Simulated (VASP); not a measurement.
# LaBi (Fm-3m) in VASP: further runs, part 2 of 2

VASP 6.6.1.

## Step 3: Single point, LDA

This run uses another cell than the first one, of 34.39 Å³/atom.

INCAR

```
PREC = Accurate
ENCUT = 500
EDIFF = 1E-6
ISMEAR = -1
SIGMA = 0.05
LREAL = F
LASPH = T
NELM = 200
ALGO = Normal
ISIF = 2
LWAVE = F
LCHARG = F
GGA = CA
NBANDS = 20
GGA_COMPAT = F
LMAXMIX = 6
```

KPOINTS

```
Automatic mesh
0
Gamma
  9 9 9
```

POSCAR

```
LaBi
1.0
    0.0000000000      3.2518734479      3.2518734479
    3.2518734479      0.0000000000      3.2518734479
    3.2518734479      3.2518734479      0.0000000000
La Bi
1 1
Direct
    0.0000000000      0.0000000000      0.0000000000
    0.5000000000      0.5000000000      0.5000000000
```

Potentials or basis: VASP PAW LDA potentials, release 64 (La, Bi_d).

Run with:

```bash
> cat potpaw_LDA.64/La/POTCAR potpaw_LDA.64/Bi_d/POTCAR > POTCAR
> mpirun -np 1 vasp_std > vasp.out
```

OUTCAR:

```text
PREC = Accurate
   ENCUT = 500
   EDIFF = 1E-6
   ISMEAR = -1
   LREAL = F
   LASPH = T
   NELM = 200
   ISIF = 2
   GGA = CA

 ion  position               nearest neighbor table
   1  0.000  0.000  0.000-   2 3.25   2 3.25   2 3.25   2 3.25   2 3.25   2 3.25
   2  0.500  0.500  0.500-   1 3.25   1 3.25   1 3.25   1 3.25   1 3.25   1 3.25

  LATTYP: Found a face centered cubic cell.
 ALAT       =     6.5037468958

  Lattice vectors:

 A1 = (   0.0000000000,   3.2518734479,   3.2518734479)
 A2 = (   3.2518734479,   0.0000000000,   3.2518734479)
 A3 = (   3.2518734479,   3.2518734479,   0.0000000000)

Analysis of symmetry for initial positions (statically):
=====================================================================
 Subroutine PRICEL returns:
 Original cell was already a primitive cell.

 Routine SETGRP: Setting up the symmetry group for a
 face centered cubic supercell.

 Subroutine GETGRP returns: Found 48 space group operations
 (whereof 48 operations were pure point group operations)
 out of a pool of 48 trial point group operations.

[... 151 lines left out ...]

 number of electron      25.9999995 magnetization

 Free energy of the ion-electron system (eV)
  ---------------------------------------------------
  ext. energy  EPLUGINS =         0.00000000
  ---------------------------------------------------
  free energy    TOTEN  =       -12.29700394 eV

  energy without entropy =      -12.29457248  energy(sigma->0) =      -12.29578821

 E-fermi :   6.9799     XC(G=0):  -9.9388

 val. band max:        6.9750894511   @ k =   0.1111   0.1111   0.0000
 cond. band min:       7.2422095029   @ k =   0.0000   0.0000   0.0000
 fundamental gap:      0.2671200517
 Fermi energy:         6.9799012592

 k-point     1 :       0.0000    0.0000    0.0000
  band No.  band energies     occupation
      1     -25.4873      2.00000
      2     -14.6708      2.00000
      3     -14.6708      2.00000
      4     -14.6125      2.00000
      5     -14.6125      2.00000
      6     -14.6125      2.00000
[... 541 lines left out ...]
     19       9.0613      0.00000
     20       9.4793      0.00000

 [... further k-points ...]
[... 5 lines left out ...]
  --------------------------------------------------------------------------------------
  -------------------------------------------------------------------------------------
  Total       -0.0142658     -0.0142658     -0.0142658      0.0000000      0.0000000      0.0000000
  in kB       -0.3323354     -0.3323354     -0.3323354      0.0000000      0.0000000      0.0000000
  external PRESSURE =      -0.3323354 kB  Pullay stress =       0.0000000 kB

 VOLUME and BASIS-vectors are now :
 -----------------------------------------------------------------------------
  energy-cutoff  :      500.00
  volume of cell :       68.78
      direct lattice vectors                 reciprocal lattice vectors
     0.000000000  3.251873448  3.251873448    -0.153757521  0.153757521  0.153757521
     3.251873448  0.000000000  3.251873448     0.153757521 -0.153757521  0.153757521
     3.251873448  3.251873448  0.000000000     0.153757521  0.153757521 -0.153757521

 POSITION                                       TOTAL-FORCE (eV/Angst)
 -----------------------------------------------------------------------------------
      0.00000      0.00000      0.00000         0.000000      0.000000      0.000000
      3.25187      3.25187      3.25187        -0.000000     -0.000000     -0.000000
 -----------------------------------------------------------------------------------
    total drift:                                0.000000      0.000000      0.000000

  FREE ENERGIE OF THE ION-ELECTRON SYSTEM (eV)
  ---------------------------------------------------
  free  energy   TOTEN  =       -12.2970039424 eV

  energy  without entropy=      -12.2945724781  energy(sigma->0) =      -12.29578821
```

Run time: 26 s. Hardware: 1 thread of Intel Xeon 8481C, shared host; peak memory 0.21 GiB.

Results:

| Property | Result |
| --- | --- |
| Free energy | -12.2970 eV |
| Pressure | 0.0 GPa |
| Band gap on the k mesh | zero (bands 13 and 14 overlap by 0.51 eV) |

Caveat: spin-orbit coupling is left out, which moves the levels of the heavy elements.

## Step 4: Single point, BLYP+D3(BJ)

This run uses another cell than the first one, of 35.53 Å³/atom.

INCAR

```
SYSTEM = LaBi
AGGAC = 1.0
AGGAX = 1.0
ALDAC = 0.0
ALDAX = 1.0
ALGO = Normal
EDIFF = 1E-6
ENCUT = 500
GGA = B5
GGA_COMPAT = .False.
ISIF = 2
ISMEAR = -1
IVDW = 12
LASPH = .True.
LCHARG = .True.
LELF = .True.
LMAXMIX = 6
LREAL = .False.
LVHAR = .True.
LWAVE = .False.
NBANDS = 20
NELM = 200
PREC = Accurate
SIGMA = 0.05
VDW_A1 = 0.4298
VDW_A2 = 4.2359
VDW_S6 = 1.0
VDW_S8 = 2.6996
```

KPOINTS

```
k-points
0
Gamma
  9 9 9
  0 0 0
```

POSCAR

```
LaBi
1.0
    0.0000000000      3.2874428853      3.2874428853
    3.2874428853      0.0000000000      3.2874428853
    3.2874428853      3.2874428853      0.0000000000
La Bi
1 1
Direct
    0.0000000000      0.0000000000      0.0000000000
    0.5000000000      0.5000000000      0.5000000000
```

Potentials or basis: VASP PAW PBE potentials, release 64 (La, Bi_d).

Run with:

```bash
> cat potpaw_PBE.64/La/POTCAR potpaw_PBE.64/Bi_d/POTCAR > POTCAR
> mpirun -np 1 vasp_std > vasp.out
```

Run time: 80 s. Hardware: 1 thread of Intel Xeon 8481C, shared host; peak memory 0.25 GiB.

Results (log left out):

| Quantity | Value |
| --- | --- |
| Free energy | -11.5638 eV |
| Pressure | 0.0 GPa |
| Band gap on the k mesh | zero (bands 13 and 14 overlap by 0.23 eV) |
| Dispersion energy per atom | -1.091 eV |

Levels at points of the mesh, in eV from the Fermi level:
| k point | band 11 | band 12 | band 13 | band 14 | band 15 | band 16 |
| --- | --- | --- | --- | --- | --- | --- |
| (0.00, 0.00, 0.00) | 0.15 | 0.15 | 0.15 | 1.27 | 1.27 | 1.27 |

Caveat: the dispersion term is far too large for a dense solid, which distorts pressure and volume; the PAW data sets were made with another functional, which shifts forces and pressure a little; spin-orbit coupling is left out, which moves the levels of the heavy elements.

## Step 5: The runs side by side

| task | level | potentials or basis | cell | gap on the mesh (eV) | pressure (GPa) |
| --- | --- | --- | --- | --- | --- |
| relaxation of cell and atoms | PBEsol | VASP PAW PBE potentials, release 64 (La, Bi_d) | relaxed from a = 4.642 Å, angles 60.0°, 2 atoms | none | 0.0 |
| single point | LDA | VASP PAW LDA potentials, release 64 (La, Bi_d) | a = 4.599 Å, angles 60.0°, 2 atoms | none | 0.0 |
| single point | BLYP+D3(BJ) | VASP PAW PBE potentials, release 64 (La, Bi_d) | a = 4.649 Å, angles 60.0°, 2 atoms | none | 0.0 |

Alike in all rows: no spin polarisation; k mesh 9 × 9 × 9; cutoff (eV) 500; smearing fermi-dirac 0.05 eV.

Caveats: spin-orbit coupling is left out, which moves the levels of the heavy elements; the PAW data sets were made with another functional, which shifts forces and pressure a little (at least some runs); the dispersion term is far too large for a dense solid, which distorts pressure and volume (at least some runs).

Total energies depend on the potentials used, so only differences within one code and one set of settings carry meaning.

The gap in the log of VASP goes by the Fermi energy; the results here count the filled bands.